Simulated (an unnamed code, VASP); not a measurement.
# Cross-check of Zn2CdPbSe4 between VASP and the unnamed code, part 2 of 2

Wanted: the spread between two codes on one cell, functional and k mesh. The cell is invented: As first built, before any earlier steps moved the atoms: it takes the ZnCdSe2 structure with some of its atoms replaced by other elements, volume scaled by an estimate. It may not be a known or stable phase. The cell comes out of the VASP series on this material, whose earlier steps may have relaxed, scaled or displaced it; both programs get it as it stands.

VASP 6.6.1 and the unnamed code.

So far: Starting point; the unnamed code: relaxation of cell and atoms, PBE; VASP: relaxation of cell and atoms, PBE.

## 3. VASP: relaxation of cell and atoms, PBE (continued)

Level of this step: PBE; plane waves and PAW (Pb_d, Cd, Se, Zn); invented cell (VASP).

Numbers of over 12 decimals in the logs are rounded to 6 here.

OUTCAR, selected parts (step 3):

```text
ion  position               nearest neighbor table
   1  0.000  0.000  0.000-   3 2.96   6 2.96   3 2.96   6 2.96
   2  0.000  0.000  0.500-   4 2.67   5 2.67   4 2.67   5 2.67
   3  0.000  0.500  0.838-   7 2.52   7 2.52   1 2.96   1 2.96
   4  0.000  0.500  0.373-   8 2.51   8 2.51   2 2.67   2 2.67
   5  0.500  0.000  0.627-   7 2.51   7 2.51   2 2.67   2 2.67
   6  0.500  0.000  0.162-   8 2.52   8 2.52   1 2.96   1 2.96
   7  0.500  0.500  0.733-   5 2.51   5 2.51   3 2.52   3 2.52
   8  0.500  0.500  0.267-   4 2.51   4 2.51   6 2.52   6 2.52

  LATTYP: Found a simple tetragonal cell.
 ALAT       =     4.2551733556
 C/A-ratio  =     2.9819517441

 Subroutine GETGRP returns: Found  8 space group operations
 (whereof  8 operations were pure point group operations)

The static configuration has the point symmetry D_2d.

 Found     12 irreducible k-points:

   k-points           NKPTS =     12   k-points in BZ     NKDIM =     12   number of bands    NBANDS=     44

   dimension x,y,z NGX =    28 NGY =   28 NGZ =   84
   dimension x,y,z NGXF=    56 NGYF=   56 NGZF=  168

   ENCUT  =  400.0 eV  29.40 Ry    5.42 a.u.   6.94  6.94 20.69*2*pi/ulx,y,z

   NELECT =      74.0000    total number of electrons

 k-points in reciprocal lattice and weights: Automatic mesh
   0.00000000  0.00000000  0.00000000       0.020
   0.20000000  0.00000000  0.00000000       0.080
   0.40000000  0.00000000  0.00000000       0.080
   0.20000000  0.20000000  0.00000000       0.080
   0.40000000  0.20000000  0.00000000       0.160
   0.40000000  0.40000000  0.00000000       0.080
   0.00000000  0.00000000  0.50000000       0.020
   0.20000000  0.00000000  0.50000000       0.080
   0.40000000  0.00000000  0.50000000       0.080
   0.20000000  0.20000000  0.50000000       0.080
   0.40000000  0.20000000  0.50000000       0.160
   0.40000000  0.40000000  0.50000000       0.080

 average (electrostatic) potential at core
       1 -95.4380       2 -39.4628       3 -55.8518       4 -55.9994       5 -55.9994
       6 -55.8518       7 -37.2236       8 -37.2236

 E-fermi :   2.2765

 k-point     1 :       0.0000    0.0000    0.0000
  band No.  band energies     occupation
    ...
     33       0.5159      2.00000
     34       0.5442      2.00000
     35       0.7917      2.00000
     36       1.2590      2.00000
     37       1.2590      2.00000
     38       3.4506      0.00000
     39       3.7334      0.00000
     40       4.5171      0.00000
     41       4.8610      0.00000
     42       4.9002      0.00000
    ...

 k-point     2 :       0.2000    0.0000    0.0000
  band No.  band energies     occupation
    ...
     33       0.0688      2.00000
     34       0.5871      2.00000
     35       0.6118      2.00000
     36       1.1653      2.00000
     37       1.6727      1.99999
     38       3.6965      0.00000
     39       4.0411      0.00000
     40       4.1718      0.00000
     41       5.0142      0.00000
     42       5.2023      0.00000
    ...

 k-point     3 :       0.4000    0.0000    0.0000
  band No.  band energies     occupation
    ...
     33       0.2882      2.00000
     34       0.2917      2.00000
     35       0.6663      2.00000
     36       0.8771      2.00000
     37       1.2195      2.00000
     38       3.0284      0.00000
     39       4.3582      0.00000
     40       4.6086      0.00000
     41       5.0453      0.00000
     42       5.3451      0.00000
    ...

  Total        0.0597301      0.0597301      0.0369842      0.0000000      0.0000000      0.0000000
  in kB        0.4165351      0.4165351      0.2579138      0.0000000      0.0000000      0.0000000
  external PRESSURE =       0.3636613 kB  Pullay stress =       0.0000000 kB

  energy-cutoff  :      400.00
  volume of cell :      229.75
      direct lattice vectors                 reciprocal lattice vectors
     4.255173356  0.000000000  0.000000000     0.235008052  0.000000000  0.000000000
     0.000000000  4.255173356  0.000000000     0.000000000  0.235008052  0.000000000
     0.000000000  0.000000000 12.688721609     0.000000000  0.000000000  0.078810146

 POSITION                                       TOTAL-FORCE (eV/Angst)
 -----------------------------------------------------------------------------------
      0.00000      0.00000      0.00000        -0.000000      0.000000      0.000000
      0.00000      0.00000      6.34436        -0.000000      0.000000      0.000000
      0.00000      2.12759     10.63694        -0.000000      0.000000     -0.001296
      0.00000      2.12759      4.72786        -0.000000      0.000000      0.000947
      2.12759      0.00000      7.96086        -0.000000      0.000000     -0.000947
      2.12759      0.00000      2.05179         0.000000      0.000000      0.001296
      2.12759      2.12759      9.29576        -0.000000      0.000000      0.008265
      2.12759      2.12759      3.39296        -0.000000     -0.000000     -0.008265
 -----------------------------------------------------------------------------------
    total drift:                                0.000000      0.000000      0.000000

  FREE ENERGIE OF THE ION-ELECTRON SYSTEM (eV)
  ---------------------------------------------------
  free  energy   TOTEN  =       -24.9712872367 eV

  energy  without entropy=      -24.9712816342  energy(sigma->0) =      -24.97128444

 reached required accuracy - stopping structural energy minimisation

 total charge
# of ion       s       p       d       tot
------------------------------------------
    1        1.485   0.569   9.826  11.880
    2        0.442   0.296   9.548  10.286
    3        1.454   2.364   0.018   3.836
    4        1.444   2.379   0.022   3.845
    5        1.444   2.379   0.022   3.845
    6        1.454   2.364   0.018   3.836
    7        0.518   0.384   9.781  10.682
    8        0.518   0.384   9.781  10.682
--------------------------------------------------
tot          8.758  11.119  39.016  58.893

[... 3 further parts left out ...]
```

CONTCAR:

```
Zn2CdPbSe4
   1.00000000000000
     4.2551733556000002    0.0000000000000000    0.0000000000000000
     0.0000000000000000    4.2551733556000002    0.0000000000000000
     0.0000000000000000    0.0000000000000000   12.6887216089999999
  Pb              Cd              Se              Zn
     1     1     4     2
Direct
     0.0000000000000000    0.0000000000000000    0.0000000000000000
     0.0000000000000000    0.0000000000000000    0.5000000000000000
     0.0000000000000000    0.5000000000000000    0.8382985082999994
     0.0000000000000000    0.5000000000000000    0.3726033264999984
     0.5000000000000000    0.0000000000000000    0.6273966735000016
     0.5000000000000000    0.0000000000000000    0.1617014917000006
     0.5000000000000000    0.5000000000000000    0.7326001105000017
     0.5000000000000000    0.5000000000000000    0.2673998894999983
```

The gap is read on the k-mesh alone, so it is an upper bound where the band edges lie off the mesh.

## 4. Differences

Known differences besides the PAW data sets themselves: both relaxations stop at a tolerance, which leaves soft axes loose, and VASP keeps its plane-wave basis; the data sets hold 122 valence electrons in the unnamed code (default PAW (the set named soft_2) files) and 74 in VASP; the cutoff is 420 eV in the unnamed code and 400 eV in VASP; VASP leaves aspherical gradient terms in its spheres out (LASPH is not set), the unnamed code keeps them; the unnamed code adds a Pulay correction to the stress that steers its cell, VASP none. Total energies have different zeros and are not compared.

Compared:

```tsv
quantity	unnamed code	VASP	difference
volume (Å³)	230.22	229.75	+0.21 %
edge a after relaxation, in the typed setting (Å)	4.259	4.255	+0.09 %
edge c after relaxation, in the typed setting (Å)	12.691	12.689	+0.01 %
```

The walks stopped with 0.00 GPa left in the unnamed code and 0.04 GPa in VASP; each walk ends within a tolerance, so the volume difference is uncertain by about these residues over the bulk modulus, most in soft cells.

## 5. What came out

| Property | Result |
| --- | --- |
| difference in volume (relaxation of cell and atoms, PBE) | 0.21 % |

In words: The difference in volume is 0.21 % (relaxation of cell and atoms, PBE), within the 1.2 % picked in this series as the mark of a large difference, as far as the stopping tolerances let one tell. How closely two codes agree says nothing of how well the functional describes the real material.

What the underlying runs cost (cell relaxation, PBE, Zn2CdPbSe4, 8 atoms, k-mesh 5×5×2), on shared hosts:

| program | cutoff | hardware | wall time |
| --- | --- | --- | --- |
| VASP | 400 eV | 4 MPI ranks of AMD EPYC 7R43 (Zen 3) | not given |
| unnamed code | 420 eV | 4 threads of Arm Neoverse N1 | 39 s |

[Lines on the potential files, build, host, timing and source positions are cut from VASP's logs without a mark.]

[Logs are printed without paths, hosts, clocks, repeated set-up lines and the standing remarks that a program may print on its own settings, such as how far it seeks lower states.]

[Hosts, paths, dates, database ids (printed as entryN), source tags and the programs' standing remarks are cut or masked in the printed files.]
